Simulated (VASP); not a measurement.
# IrPt3 (Pm-3m) in VASP: single point with r2SCAN

Aim: the single point of IrPt3 with r2SCAN.

Program: VASP 6.6.1. These are calculated values, not measurements. Logs are shortened: lines on timing, memory, paths and dates and some standing lists are left out, and cuts for length are marked.

## (1) The cell of the first run

The structure is cubic, space group Pm-3m (No. 221). Conventional cell: a = 3.920 Å, b = 3.920 Å, c = 3.920 Å, α = 90.00°, β = 90.00°, γ = 90.00°. Ir (site symmetry m-3m) has 12 Pt at 2.77 Å within 3.7 Å. Pt (site symmetry 4/mmm) has 4 Ir at 2.77 Å and 8 Pt at 2.77 Å within 3.7 Å.

## (2) Single point, r2SCAN (strained)

The input, POSCAR:

```
IrPt3
1.0
    3.9201171264      0.0000000000      0.0000000000
    0.0000000000      3.9201171264      0.0000000000
    0.0000000000      0.0000000000      3.9201171264
Ir Pt
1 3
Direct
    0.0000000000      0.0000000000      0.0000000000
    0.0000000000      0.5000000000      0.5000000000
    0.5000000000      0.0000000000      0.5000000000
    0.5000000000      0.5000000000      0.0000000000
```

The input, INCAR.step1:

```
SYSTEM = IrPt3
PREC = Accurate
ENCUT = 550
ISMEAR = 0
SIGMA = 0.1
LREAL = .False.
LASPH = .True.
NELM = 120
NBANDS = 44
GGA = PE
ALGO = Normal
EDIFF = 1E-5
LWAVE = .True.
LCHARG = .False.
GGA_COMPAT = .False.
```

The input, INCAR.step2:

```
SYSTEM = IrPt3
PREC = Accurate
ENCUT = 550
EDIFF = 1E-6
ISMEAR = 0
SIGMA = 0.1
LREAL = .False.
LASPH = .True.
NELM = 120
ALGO = Normal
ISIF = 2
LWAVE = .False.
LCHARG = .False.
METAGGA = R2SCAN
LMIXTAU = .True.
NBANDS = 44
ISTART = 1
GGA_COMPAT = .False.
```

The input, KPOINTS:

```
Automatic mesh
0
Gamma
  10 10 10
  0 0 0
```

Potentials or basis: VASP PAW PBE potentials, release 64 (Ir_sv_GW, Pt_sv_GW).

The run is started by

```console
$ cat potpaw_PBE.64/Ir_sv_GW/POTCAR potpaw_PBE.64/Pt_sv_GW/POTCAR > POTCAR
$ cp INCAR.step1 INCAR
$ mpirun -np 1 vasp_std > vasp.out
$ cp INCAR.step2 INCAR
$ mpirun -np 1 vasp_std > vasp.out
```

OUTCAR:

```text
SYSTEM = IrPt3
   PREC = Accurate
   ENCUT = 550
   EDIFF = 1E-6
   ISMEAR = 0
   LREAL = .False.
   LASPH = .True.
   NELM = 120
   ISIF = 2
   METAGGA = R2SCAN
   ISTART = 1

 ion  position               nearest neighbor table
   1  0.000  0.000  0.000-   2 2.77   3 2.77   4 2.77   2 2.77   3 2.77   2 2.77   4 2.77   2 2.77
                             3 2.77   4 2.77   3 2.77   4 2.77
   2  0.000  0.500  0.500-   1 2.77   3 2.77   4 2.77   1 2.77   4 2.77   1 2.77   3 2.77   1 2.77
                             3 2.77   4 2.77   4 2.77   3 2.77
   3  0.500  0.000  0.500-   1 2.77   2 2.77   4 2.77   1 2.77   4 2.77   2 2.77   4 2.77   4 2.77
                             1 2.77   2 2.77   1 2.77   2 2.77
   4  0.500  0.500  0.000-   1 2.77   2 2.77   3 2.77   2 2.77   3 2.77   1 2.77   3 2.77   3 2.77
                             1 2.77   2 2.77   2 2.77   1 2.77

  LATTYP: Found a simple cubic cell.
 ALAT       =     3.9201171264

  Lattice vectors:

 A1 = (   3.9201171264,   0.0000000000,   0.0000000000)
 A2 = (   0.0000000000,   3.9201171264,   0.0000000000)
 A3 = (   0.0000000000,   0.0000000000,   3.9201171264)

Analysis of symmetry for initial positions (statically):
=====================================================================
 Subroutine PRICEL returns:
 Original cell was already a primitive cell.

 Routine SETGRP: Setting up the symmetry group for a
 simple cubic supercell.

 Subroutine GETGRP returns: Found 48 space group operations
 (whereof 48 operations were pure point group operations)
 out of a pool of 48 trial point group operations.

The static configuration has the point symmetry O_h .

Analysis of symmetry for dynamics (positions and initial velocities):
=====================================================================
 Subroutine PRICEL returns:
 Original cell was already a primitive cell.

 Routine SETGRP: Setting up the symmetry group for a
 simple cubic supercell.

 Subroutine GETGRP returns: Found 48 space group operations
 (whereof 48 operations were pure point group operations)
 out of a pool of 48 trial point group operations.

The dynamic configuration has the point symmetry O_h .

 Subroutine INISYM returns: Found 48 space group operations
 (whereof 48 operations are pure point group operations),
 and found     1 'primitive' translations

----------------------------------------------------------------------------------------

                                     Primitive cell

  volume of cell :      60.2417

  direct lattice vectors                    reciprocal lattice vectors
     3.920117126  0.000000000  0.000000000     0.255094419  0.000000000  0.000000000
     0.000000000  3.920117126  0.000000000     0.000000000  0.255094419  0.000000000
     0.000000000  0.000000000  3.920117126     0.000000000  0.000000000  0.255094419

  length of vectors
     3.920117126  3.920117126  3.920117126     0.255094419  0.255094419  0.255094419

  position of ions in fractional coordinates (direct lattice)
     0.000000000  0.000000000  0.000000000
     0.000000000  0.500000000  0.500000000
     0.500000000  0.000000000  0.500000000
     0.500000000  0.500000000  0.000000000

  ion indices of the primitive-cell ions
   primitive index   ion index
                 1           1
                 2           2
                 3           3
                 4           4

----------------------------------------------------------------------------------------

 KPOINTS: Automatic mesh

Automatic generation of k-mesh.
 Grid dimensions read from file:
 generate k-points for:   10   10   10

 Generating k-lattice:

  Cartesian coordinates                     Fractional coordinates (reciprocal lattice)
     0.025509442  0.000000000  0.000000000     0.100000000  0.000000000  0.000000000
     0.000000000  0.025509442  0.000000000     0.000000000  0.100000000  0.000000000
     0.000000000  0.000000000  0.025509442     0.000000000  0.000000000  0.100000000

  Length of vectors
     0.025509442  0.025509442  0.025509442

  Shift w.r.t. Gamma in fractional coordinates (k-lattice)
     0.000000000  0.000000000  0.000000000

 Subroutine IBZKPT returns following result:
 ===========================================

 Found     56 irreducible k-points:

 Following reciprocal coordinates:
            Coordinates               Weight
  0.000000  0.000000  0.000000      1.000000
  0.100000  0.000000  0.000000      6.000000
  0.200000  0.000000  0.000000      6.000000
  0.300000  0.000000  0.000000      6.000000
  0.400000  0.000000  0.000000      6.000000
  0.500000  0.000000  0.000000      3.000000
[... 16 lines left out ...]
  0.200000  0.100000  0.100000     24.000000
  0.300000  0.100000  0.100000     24.000000
 [... further k-points ...]
   k-points           NKPTS =     56   k-points in BZ     NKDIM =     56   number of bands    NBANDS=     44
   number of dos      NEDOS =    301   number of ions     NIONS =      4
   total plane-waves  NPLWV =  27000
   dimension x,y,z NGX =    30 NGY =   30 NGZ =   30
   dimension x,y,z NGXF=    60 NGYF=   60 NGZF=   60
   ions per type =               1   3
   NGX,Y,Z   is equivalent  to a cutoff of  12.72, 12.72, 12.72 a.u.
   NGXF,Y,Z  is equivalent  to a cutoff of  25.45, 25.45, 25.45 a.u.
 SYSTEM =  IrPt3
   PREC   = accura    normal or accurate (medium, high low for compatibility)
   ISTART =      1    job   : 0-new  1-cont  2-samecut
   ICHARG =      0    charge: 1-file 2-atom 10-const
   ISPIN  =      1    spin polarized calculation?
   LNONCOLLINEAR =      F non collinear calculations
   LSORBIT =      F    spin-orbit coupling
   LASPH  =      T    aspherical Exc in radial PAW
   ENCUT  =  550.0 eV  40.42 Ry    6.36 a.u.   7.50  7.50  7.50*2*pi/ulx,y,z
   NELM   =    120;   NELMIN=  2; NELMDL=  0     # of ELM steps
   EDIFF  = 0.1E-05   stopping-criterion for ELM
   LREAL  =      F    real-space projection
   EDIFFG = 0.1E-04   stopping-criterion for IOM
   NSW    =      0    number of steps for IOM
   IBRION =     -1    ionic relax: 0-MD 1-quasi-New 2-CG
   NFREE  =      0    steps in history (QN), initial steepest desc. (CG)
   ISIF   =      2    stress and relaxation
   ISYM   =      2    0-nonsym 1-usesym 2-fastsym
   POTIM  = 0.5000    time-step for ionic-motion
   TEBEG  =    0.0;   TEEND  =   0.0 temperature during run
   PSTRESS=    0.0 pullay stress
   NELECT =      71.0000    total number of electrons
   NUPDOWN=      -1.0000    fix difference up-down
   EMIN   =  10.00;   EMAX   =-10.00  energy-range for DOS
   EFERMI =   0.00;   METHOD = LEGACY
   ISMEAR =     0;   SIGMA  =   0.10  broadening in eV -4-tet -1-fermi 0-gaus
   EFERMI_NEDOS =   21; number of points for ismear=-14 and -15
   IALGO  =     38    algorithm
   IMIX   =      4    mixing-type and parameters
     AMIX     =   0.40;   BMIX     =  1.00
     AMIX_MAG =   1.60;   BMIX_MAG =  1.00
  volume/ion in A,a.u.               =      15.06       101.63
  Fermi-wavevector in a.u.,A,eV,Ry     =   1.729266  3.267840 40.686349  2.990362
  Thomas-Fermi vector in A             =   2.804044
   LORBIT       =      0    0 simple, 1 ext, 2 COOP (PROOUT), +10 PAW based schemes
   METAGGA = R2SCAN    functional components
   LHFCALC =     F    Hartree Fock is set to
   AEXX    =    0.0000 exact exchange contribution
   IVDW    =     0    specifies the selected vdW correction
   LEPSILON=     F    determine dielectric tensor
   LRPA    =     F    only Hartree local field effects (RPA)
 non-spin polarized calculation
 Gauss-broadening in eV      SIGMA  =   0.10
  energy-cutoff  :      550.00
  volume of cell :       60.24
 maximum number of plane-waves:      1791
 NGX is ok and might be reduce to    30
   NGX = 15   NGY = 15   NGZ = 15

 number of electron      71.0000013 magnetization

 Free energy of the ion-electron system (eV)
  ---------------------------------------------------
  ext. energy  EPLUGINS =         0.00000000
  ---------------------------------------------------
  free energy    TOTEN  =      -206.80136729 eV

  energy without entropy =     -206.77914370  energy(sigma->0) =     -206.79025550

 E-fermi :  10.7981     XC(G=0): -15.3290

 val. band max:       10.7867909074   @ k =   0.4000   0.4000   0.3000
 cond. band min:      10.8057509327   @ k =   0.4000   0.3000   0.2000
 fundamental gap:      0.0189600253
 Fermi energy:        10.7980591881

 k-point     1 :       0.0000    0.0000    0.0000
  band No.  band energies     occupation
      1     -90.0931      2.00000
      2     -90.0548      2.00000
      3     -90.0548      2.00000
      4     -83.5140      2.00000
      5     -43.8641      2.00000
      6     -43.8641      2.00000
[... 36 lines left out ...]
     43      20.6309      0.00000
     44      22.5701      0.00000

 k-point     2 :       0.1000    0.0000    0.0000
  band No.  band energies     occupation
      1     -90.0912      2.00000
      2     -90.0560      2.00000
      3     -90.0548      2.00000
      4     -83.5138      2.00000
      5     -43.8591      2.00000
      6     -43.8591      2.00000
[... 36 lines left out ...]
     43      21.2868      0.00000
     44      22.5704      0.00000

 k-point     3 :       0.2000    0.0000    0.0000
  band No.  band energies     occupation
      1     -90.0889      2.00000
      2     -90.0582      2.00000
      3     -90.0549      2.00000
      4     -83.5138      2.00000
      5     -43.8450      2.00000
      6     -43.8450      2.00000
[... 36 lines left out ...]
     43      22.2565      0.00000
     44      22.2565      0.00000

 k-point     4 :       0.3000    0.0000    0.0000
  band No.  band energies     occupation
      1     -90.0860      2.00000
      2     -90.0614      2.00000
      3     -90.0546      2.00000
      4     -83.5139      2.00000
      5     -43.8251      2.00000
      6     -43.8251      2.00000
[... 882 lines left out ...]
     43      20.5813      0.00000
     44      22.9564      0.00000

 k-point    23 :       0.2000    0.1000    0.1000
  band No.  band energies     occupation
      1     -90.0877      2.00000
      2     -90.0583      2.00000
      3     -90.0560      2.00000
      4     -83.5139      2.00000
      5     -43.8600      2.00000
      6     -43.8245      2.00000
[... 36 lines left out ...]
     43      21.8090      0.00000
     44      22.7692      0.00000

 k-point    24 :       0.3000    0.1000    0.1000
  band No.  band energies     occupation
      1     -90.0846      2.00000
      2     -90.0614      2.00000
      3     -90.0557      2.00000
      4     -83.5138      2.00000
      5     -43.8441      2.00000
      6     -43.8047      2.00000
[... 36 lines left out ...]
     43      22.3685      0.00000
     44      22.4769      0.00000

 [... further k-points ...]

------------------------ aborting loop because EDIFF is reached ----------------------------------------

  FORCE on cell =-STRESS in cart. coord.  units (eV):
  Direction    XX          YY          ZZ          XY          YZ          ZX
  --------------------------------------------------------------------------------------
  -------------------------------------------------------------------------------------
  Total       -1.2172277     -1.2172277     -1.2172277      0.0000000      0.0000000     -0.0000000
  in kB      -32.3731730    -32.3731730    -32.3731730      0.0000000      0.0000000     -0.0000000
  external PRESSURE =     -32.3731730 kB  Pullay stress =       0.0000000 kB

 VOLUME and BASIS-vectors are now :
 -----------------------------------------------------------------------------
  energy-cutoff  :      550.00
  volume of cell :       60.24
      direct lattice vectors                 reciprocal lattice vectors
     3.920117126  0.000000000  0.000000000     0.255094419  0.000000000  0.000000000
     0.000000000  3.920117126  0.000000000     0.000000000  0.255094419  0.000000000
     0.000000000  0.000000000  3.920117126     0.000000000  0.000000000  0.255094419

 POSITION                                       TOTAL-FORCE (eV/Angst)
 -----------------------------------------------------------------------------------
      0.00000      0.00000      0.00000         0.000000      0.000000      0.000000
      0.00000      1.96006      1.96006         0.000000      0.000000      0.000000
      1.96006      0.00000      1.96006         0.000000      0.000000      0.000000
      1.96006      1.96006      0.00000         0.000000      0.000000      0.000000
 -----------------------------------------------------------------------------------
    total drift:                                0.000000      0.000000     -0.000000

  FREE ENERGIE OF THE ION-ELECTRON SYSTEM (eV)
  ---------------------------------------------------
  free  energy   TOTEN  =      -206.8013672926 eV

  energy  without entropy=     -206.7791436996  energy(sigma->0) =     -206.79025550
```

It took 4.3 min on 1 thread of Intel Xeon 6975P-C (Granite Rapids), shared host; peak memory 0.27 GiB.

Results:

| Property | Result |
| --- | --- |
| Free energy | -206.8014 eV |
| Pressure | -3.2 GPa |
| Band gap on the k mesh | zero (an odd number of electrons rules out a gap without spin polarisation) |

Caveat: the cell differs from its parent crystal (strained); the cell stands under tension; the PAW data sets were made with another functional, which shifts forces and pressure a little; spin-orbit coupling is left out, which moves the levels of the heavy elements.
